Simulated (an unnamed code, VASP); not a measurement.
**Cross-check of GaP between VASP and the unnamed code**

Wanted: the spread between two codes on one cell, functional and k mesh. The structure shown comes from an earlier run, which isn't shown and may have moved the atoms alone.

Method: plane waves, with VASP 6.6.1 beside it; LDA, in the unnamed code.

## (1) Set-up

Symmetry: F-43m, No. 216, cubic system. Conventional cell: a = 5.320 Å, b = 5.320 Å, c = 5.320 Å, α = 90.00°, β = 90.00°, γ = 90.00°. Nearest to Ga lie 4 P at 2.30 Å. P has 4 Ga at 2.30 Å nearest. Farther neighbours are not listed.

Coordinates:

```cif
data_structure
_symmetry_space_group_name_H-M 'F-43m'
_symmetry_Int_Tables_number 216
_cell_length_a 5.3201
_cell_length_b 5.3201
_cell_length_c 5.3201
_cell_angle_alpha 90.000
_cell_angle_beta 90.000
_cell_angle_gamma 90.000
_cell_volume 150.58
loop_
_atom_site_label
_atom_site_type_symbol
_atom_site_symmetry_multiplicity
_atom_site_Wyckoff_symbol
_atom_site_fract_x
_atom_site_fract_y
_atom_site_fract_z
_atom_site_occupancy
Ga1 Ga 4 a 0.00000 0.00000 0.00000 1
P1 P 4 d 0.25000 0.25000 0.75000 1
```

## (2) the unnamed code: elastic constants, LDA

Unnamed-code runs on norm-conserving files, of PseudoDojo where its log says so.

Elastic constants are differences of stresses under small strains, so they test the stress and the mesh.

Contents of input.yaml:

```yaml
crystal:
  lattice:
    - [-2.6600617036, 0.0, 2.6600617036]
    - [0.0, 2.6600617036, 2.6600617036]
    - [-2.6600617036, 2.6600617036, 0.0]
  atoms:
    - { symbol: Ga, position: [0.0, 0.0, 0.0] }
    - { symbol: P, position: [0.25, 0.25, 0.25] }
kpoints:
  mp_grid: { grid: [12, 12, 12] }
hamiltonian:
  xc: lda
  pseudopotentials: { kind: nc, accuracy: standard }
scf:
  occupations: { method: fixed }
output:
  forces: true
  stress: true
  eigenvalues: true
elastic:
  mode: relaxed_ion
```

Run with:

```bash
$ dft run input.yaml --threads 2 --pin off --max-ram 4096MiB --backend cpu --events-out ev --progress --plain --runs-dir out
```

What it wrote:

```text
Engine: dft, aarch64-unknown-linux-gnu
Pseudopotentials: kind: nc
Pseudopotential: Ga, nc, valence charge 13, recommended cutoff 1088.45545 eV (normal), Ga.nc.paw (PseudoDojo's, or run here from an input of PseudoDojo's; its table is named by hamiltonian.pseudopotentials.accuracy)
Pseudopotential: P, nc, valence charge 5, recommended cutoff 653.07327 eV (normal), P.nc.paw (PseudoDojo's, or run here from an input of PseudoDojo's; its table is named by hamiltonian.pseudopotentials.accuracy)
Functional definition: SPW92
  exchange = slater_x
  correlation = pw_c
Crystal: 2 atoms, lattice volume = 37.645 Å³
Basis set: ecut = 1088.45545 eV, 3119 PW (Γ)
Bands: 13, of which v1, the nominal top of the filled ones, is band 9 counted from 1 (8 counted from 0)
Symmetry: 24 space group operations
Space group: F-43m (ITA 216), of the structure as read, at distance tolerance 3.4e-5 Å
k-points: 72 of 1728 (time reversal used)
Non-local potential: Ga, projectors of the file, l = 0: 2, l = 1: 2, l = 2: 2
Non-local potential: P, projectors of the file, l = 0: 2, l = 1: 2, l = 2: 2
Initial density: superposition of atomic densities (chi_scale 0.1, normalization cell, long waves kept (reshape's long-wave potential 0.00 eV rms))
Initial wavefunctions: pseudopotential atomic-orbital guess
Functional: x = slater, c = lda
SCF iter   1: F=—  HF=-2268.252680 eV  |F-HF|=—  |Δ(HF+E_count)|=         —  Δρ=4.19e-2  dr2=6.82e-1  ethr=3.10e-3  ⟨swp⟩=5.1  Hψ=4951  notcnv=0  defer=125
preconditioner: auto → none  [insulator: Δε(μ)=1.780 eV  Ē_g=15.693 eV  n_scr=14 (ndim 8)  ℏωp=25.7 eV  f_vac=0.000  ε∞_Penn≈3.7]
SCF iter   2: F=—  HF=-2268.056702 eV  |F-HF|=—  |Δ(HF+E_count)|=   1.96e-1  Δρ=1.79e-2  dr2=8.15e-2  ethr=3.10e-3  ⟨swp⟩=2.5  Hψ=1754  notcnv=0  defer=133
SCF iter   3: F=—  HF=-2268.038303 eV  |F-HF|=—  |Δ(HF+E_count)|=   1.84e-2  Δρ=4.84e-3  dr2=6.72e-3  ethr=4.53e-4  ⟨swp⟩=2.9  Hψ=1349  notcnv=0  defer=135
SCF iter   4: F=—  HF=-2268.036655 eV  |F-HF|=—  |Δ(HF+E_count)|=   1.65e-3  Δρ=8.88e-4  dr2=9.96e-5  ethr=3.73e-5  ⟨swp⟩=2.6  Hψ=1438  notcnv=0  defer=136
SCF iter   5: F=—  HF=-2268.036653 eV  |F-HF|=—  |Δ(HF+E_count)|=   1.98e-6  Δρ=8.18e-5  dr2=7.51e-7  ethr=5.53e-7  ⟨swp⟩=2.5  Hψ=1622  notcnv=0  defer=136
SCF iter   6: F=—  HF=-2268.036714 eV  |F-HF|=—  |Δ(HF+E_count)|=   6.07e-5  Δρ=1.43e-5  dr2=1.57e-8  ethr=4.17e-9  ⟨swp⟩=1.8  Hψ=1151  notcnv=0  defer=40
SCF iter   7: F=—  HF=-2268.036714 eV  |F-HF|=—  |Δ(HF+E_count)|=   7.38e-9  Δρ=1.61e-6  dr2=3.29e-10  ethr=8.73e-11  ⟨swp⟩=2.4  Hψ=1622  notcnv=0  defer=40
SCF iter   8: F=—  HF=-2268.036714 eV  |F-HF|=—  |Δ(HF+E_count)|=  1.19e-10  Δρ=5.66e-7  dr2=4.75e-11  ethr=1.83e-12  ⟨swp⟩=2.7  Hψ=1523  notcnv=0  defer=40
SCF iter   9: F=—  HF=-2268.036714 eV  |F-HF|=—  |Δ(HF+E_count)|=  2.09e-11  Δρ=1.26e-7  dr2=2.04e-12  ethr=2.64e-13 (applied; sched 1.00e-12)  ⟨swp⟩=2.1  Hψ=1345  notcnv=0  defer=40
SCF iter  10: F=-2268.036714 eV  HF=-2268.036714 eV  |F-HF|=9.09e-13  |Δ(HF+E_count)|=  1.82e-12  Δρ=1.53e-8  dr2=4.99e-14  ethr=1.00e-12  ⟨swp⟩=7.1  Hψ=5835  notcnv=0
SCF 1 converged in 10 iterations: F = -2268.036714 eV  dr2 = 4.99e-14
Crystal: 2 atoms, lattice volume = 37.494 Å³
Basis set: ecut = 1088.45545 eV, 3111 PW (Γ)
Symmetry: 8 space group operations
k-points: 163 of 1728 (time reversal used)
Initial density: handed on by an earlier stage of this run
Initial wavefunctions: those handed on with the density
iter 1 solved again at ethr=2.36e-7 eV; its pass at ethr=3.10e-3 eV (dr2=4.25e-5 eV) is discarded
SCF iter   1: F=—  HF=-2268.032882 eV  |F-HF|=—  |Δ(HF+E_count)|=         —  Δρ=3.26e-4  dr2=4.16e-5  ethr=2.36e-7  ⟨swp⟩=2.6  Hψ=13818  notcnv=0  defer=240
preconditioner: auto → none  [insulator: Δε(μ)=1.280 eV  Ē_g=15.842 eV  n_scr=14 (ndim 8)  ℏωp=25.7 eV  f_vac=0.001  ε∞_Penn≈3.6]
SCF iter   2: F=—  HF=-2268.032871 eV  |F-HF|=—  |Δ(HF+E_count)|=   1.14e-5  Δρ=1.22e-4  dr2=4.49e-6  ethr=2.31e-7  ⟨swp⟩=2.3  Hψ=2690  notcnv=0  defer=102
SCF iter   3: F=—  HF=-2268.032869 eV  |F-HF|=—  |Δ(HF+E_count)|=   1.31e-6  Δρ=3.60e-5  dr2=3.34e-7  ethr=2.50e-8  ⟨swp⟩=2.0  Hψ=2760  notcnv=0  defer=4
SCF iter   4: F=—  HF=-2268.032933 eV  |F-HF|=—  |Δ(HF+E_count)|=   6.31e-5  Δρ=9.43e-6  dr2=1.16e-8  ethr=1.86e-9  ⟨swp⟩=2.4  Hψ=3462  notcnv=0
SCF iter   5: F=—  HF=-2268.032933 eV  |F-HF|=—  |Δ(HF+E_count)|=   1.36e-9  Δρ=2.16e-6  dr2=7.35e-10  ethr=6.47e-11  ⟨swp⟩=2.1  Hψ=3089  notcnv=0
SCF iter   6: F=—  HF=-2268.032933 eV  |F-HF|=—  |Δ(HF+E_count)|=  3.36e-10  Δρ=5.76e-7  dr2=4.34e-11  ethr=4.09e-12  ⟨swp⟩=2.3  Hψ=3292  notcnv=0
SCF iter   7: F=—  HF=-2268.032933 eV  |F-HF|=—  |Δ(HF+E_count)|=  1.46e-11  Δρ=1.76e-7  dr2=4.82e-12  ethr=2.41e-13 (applied; sched 1.00e-12)  ⟨swp⟩=2.4  Hψ=3457  notcnv=0
SCF iter   8: F=—  HF=-2268.032933 eV  |F-HF|=—  |Δ(HF+E_count)|=  1.82e-12  Δρ=4.01e-8  dr2=2.30e-13  ethr=2.68e-14 (applied; sched 1.00e-12)  ⟨swp⟩=2.0  Hψ=2960  notcnv=0
[...]
SCF iter   5: F=—  HF=-2268.036677 eV  |F-HF|=—  |Δ(HF+E_count)|=  2.18e-11  Δρ=2.72e-7  dr2=8.39e-12  ethr=7.92e-13 (applied; sched 1.00e-12)  ⟨swp⟩=2.1  Hψ=6080  notcnv=0  defer=553
SCF iter   6: F=—  HF=-2268.036677 eV  |F-HF|=—  |Δ(HF+E_count)|=  4.55e-13  Δρ=4.31e-8  dr2=2.69e-13  ethr=4.66e-14 (applied; sched 1.00e-12)  ⟨swp⟩=2.6  Hψ=6168  notcnv=0  defer=553
SCF iter   7: F=-2268.036677 eV  HF=-2268.036677 eV  |F-HF|=1.82e-12  |Δ(HF+E_count)|=  1.36e-12  Δρ=9.05e-9  dr2=2.54e-14  ethr=1.00e-12  ⟨swp⟩=5.0  Hψ=13132  notcnv=0
SCF 14 converged in 7 iterations: F = -2268.036677 eV  dr2 = 2.54e-14
relax step   2: F+E_penalty+E_count = -2268.03667733 eV  Δ(F+E_penalty+E_count) = -1.649e-5 eV  max|allowed force component| = 9.353e-10 eV/Å  Δτ_max = 0.0008 Å  (7 SCF iters, accepted)
[...]
relax step   1: F+E_penalty+E_count = -2268.03650453 eV  Δ(F+E_penalty+E_count) = +0.000e0 eV  max|allowed force component| = 3.900e-2 eV/Å  Δτ_max = 0.0000 Å  (9 SCF iters, accepted)
[...]
relax step   2: F+E_penalty+E_count = -2268.03657051 eV  Δ(F+E_penalty+E_count) = -6.597e-5 eV  max|allowed force component| = 1.162e-6 eV/Å  Δτ_max = 0.0017 Å  (7 SCF iters, accepted)
iter 1 solved again at ethr=1.00e-12 eV; its pass at ethr=3.10e-3 eV (dr2=6.90e-13 eV) is discarded
SCF iter   1: F=—  HF=-2268.036571 eV  |F-HF|=—  |Δ(HF+E_count)|=         —  Δρ=1.20e-8  dr2=5.21e-14  ethr=1.00e-12  ⟨swp⟩=2.1  Hψ=20595  notcnv=0
SCF iter   2: F=-2268.036571 eV  HF=-2268.036571 eV  |F-HF|=4.55e-13  |Δ(HF+E_count)|=    0.00e0  Δρ=3.12e-9  dr2=1.16e-15  ethr=1.00e-12  ⟨swp⟩=5.3  Hψ=13349  notcnv=0
SCF 18 converged in 2 iterations: F = -2268.036571 eV  dr2 = 1.16e-15
SCF converged after 10 iterations
Free energy (F): -2268.036714 eV
Harris-Foulkes:  -2268.036714 eV  (|F-HF|=9.09e-13)
Internal energy: -2268.036714 eV  (E = F + TS)
E sigma→0 (E₀):  -2268.036714 eV
Fermi energy:    8.346755 eV
--- Per-component energies (eV) ---
  E_band       = -40.826574
  E_kinetic    = 1771.519153
  E_local      = -1766.566762  (includes V_loc(G=0)·N_el)
  E_nonlocal   = -1004.251159
  E_hartree    = 693.066409
  E_xc         = -616.991326
  E_vxc        = -427.660632  (∫ρ·V_xc dr)
  E_ewald      = -1344.813028
  E_smearing   = -0.000000  (= −TS)
  E_closure    = 0.000000  (closes the sum)
  Σ components = -2268.036714   (vs F -2268.036714, Δ=0.00e0)
--- Forces (eV/Å), atoms counted from 1 ---
  atom   1  Ga    -0.00000000    -0.00000000    -0.00000000
  atom   2  P      0.00000000     0.00000000     0.00000000
  max |Σ_I F_I| component: 3.70e-17 eV/Å
--- Stress (GPa, compression-positive) ---
        3.704144       0.000000       0.000000
        0.000000       3.704144       0.000000
        0.000000       0.000000       3.704144
  P = ⅓ Tr σ = 3.7041 GPa (37.041 kbar)
--- Band table (eV; the first three rows and the last of 72) ---
  k-point 0: bands = [... 5 lower, -4.7409, 8.3468, 8.3468, 8.3468, 10.5595, 12.1210, 12.1210, 12.1210]
  k-point 1: bands = [... 5 lower, -4.6411, 7.4230, 8.2203, 8.2203, 10.9746, 12.3096, 12.3096, 12.3918]
  k-point 2: bands = [... 5 lower, -4.3490, 5.8423, 7.9266, 7.9266, 10.9068, 12.7225, 12.7225, 13.5185]
  k-point 71: bands = [... 5 lower, -1.2695, 1.3797, 4.3763, 4.5134, 12.9663, 13.4261, 14.3459, 14.5322]
--- Elastic constants: 2 strain directions × 4 members + reference (group order 24) ---
  dense FFT box of the reference and of every strained cell: 45×45×45
  strains applied: 11, 23; error gains: componentwise 1.00 (the most a stress slope's error grows in a printed constant), spectral 1.73 (1 for all six strains in a standard setting)
  C = ∂σ_k/∂η_j (tension-positive GPa; Voigt order 11 22 33 23 13 12):
       158.589     79.736     79.736     -0.000      0.000      0.000
        79.736    158.589     79.736     -0.000      0.000      0.000
        79.736     79.736    158.589     -0.000      0.000     -0.000
         0.000     -0.000     -0.000     73.665     -0.000     -0.000
        -0.000     -0.000     -0.000     -0.000     73.665     -0.000
        -0.000      0.000     -0.000     -0.000     -0.000     73.665
  reference stress σ⁰ (GPa):     -3.704     -3.704     -3.704     -0.000     -0.000     -0.000
  C* (energy form; C + prestress term) asymmetry max|C*_kj − C*_jk| = 4.263e-14 GPa — a small one proves nothing (zero by symmetry where the batch's group is 432, −43m or m−3m); a large one is finite-difference/SCF noise where every solve meets its electron count
  moduli (Voigt/Reuss/Hill, GPa): K = 106.02/106.02/106.02   G = 59.97/54.67/57.32   E = 145.71   ν = 0.271
  mechanically stable: yes (min eigenvalue of sym C = 73.67 GPa)
  strain η (Voigt 11):  stress-route row diagonal C_11 = 158.59 GPa, energy-path curvature d²(F+E_count+ΔE)/dδ²/Ω₀ = 158.58 GPa
    cells at ±δ against ±2δ: C21 79.74 and 79.75 GPa, apart by 0.00 % of the column's largest entry
         δ    σ_11 (GPa)             F (eV)   n_scf  n_hpsi   n_pw
    -4.000e-3      -4.3411       -2268.0329325       9   44266   3111   relax 0 steps, max|allowed force component| 1.04e-17 eV/Å
    -2.000e-3      -4.0220       -2268.0348975       3   28214   3119   relax 0 steps, max|allowed force component| 3.94e-16 eV/Å
     2.000e-3      -3.3876       -2268.0383793       3   27818   3119   relax 0 steps, max|allowed force component| 6.94e-18 eV/Å
     4.000e-3      -3.0725       -2268.0398970       5   31129   3119   relax 0 steps, max|allowed force component| 3.90e-16 eV/Å
  strain η (Voigt 23):  stress-route row diagonal C_44 = 73.67 GPa, energy-path curvature d²(F+E_count+ΔE)/dδ²/Ω₀ = 75.53 GPa
    cells at ±δ against ±2δ: C44 73.67 and 73.67 GPa, apart by 0.01 % of the column's largest entry
         δ    σ_23 (GPa)             F (eV)   n_scf  n_hpsi   n_pw
    -4.000e-3      -0.2947       -2268.0365705       2   36444   3119   relax 3 steps, max|allowed force component| 4.53e-7 eV/Å
    -2.000e-3      -0.1473       -2268.0366773       2   36464   3119   relax 2 steps, max|allowed force component| 2.89e-7 eV/Å
     2.000e-3       0.1473       -2268.0366773       2   36478   3119   relax 2 steps, max|allowed force component| 9.35e-10 eV/Å
     4.000e-3       0.2947       -2268.0365705       2   36503   3119   relax 2 steps, max|allowed force component| 1.16e-6 eV/Å
```

The job ended after 3.4 min (2 threads of Arm Neoverse V2, shared host; peak memory 0.73 GiB).

(Continued in part 2 of 2.)

[Lines on the potential files, build, host, timing and source positions are cut from VASP's logs without a mark.]

[Logs are printed without paths, hosts, clocks, repeated set-up lines and the standing remarks that a program may print on its own settings, such as how far it seeks lower states.]

[Hosts, paths, dates, database ids (printed as entryN), source tags and the programs' standing remarks are cut or masked in the printed files.]

[VASP runs that did not converge can be left out without a line of their own.]
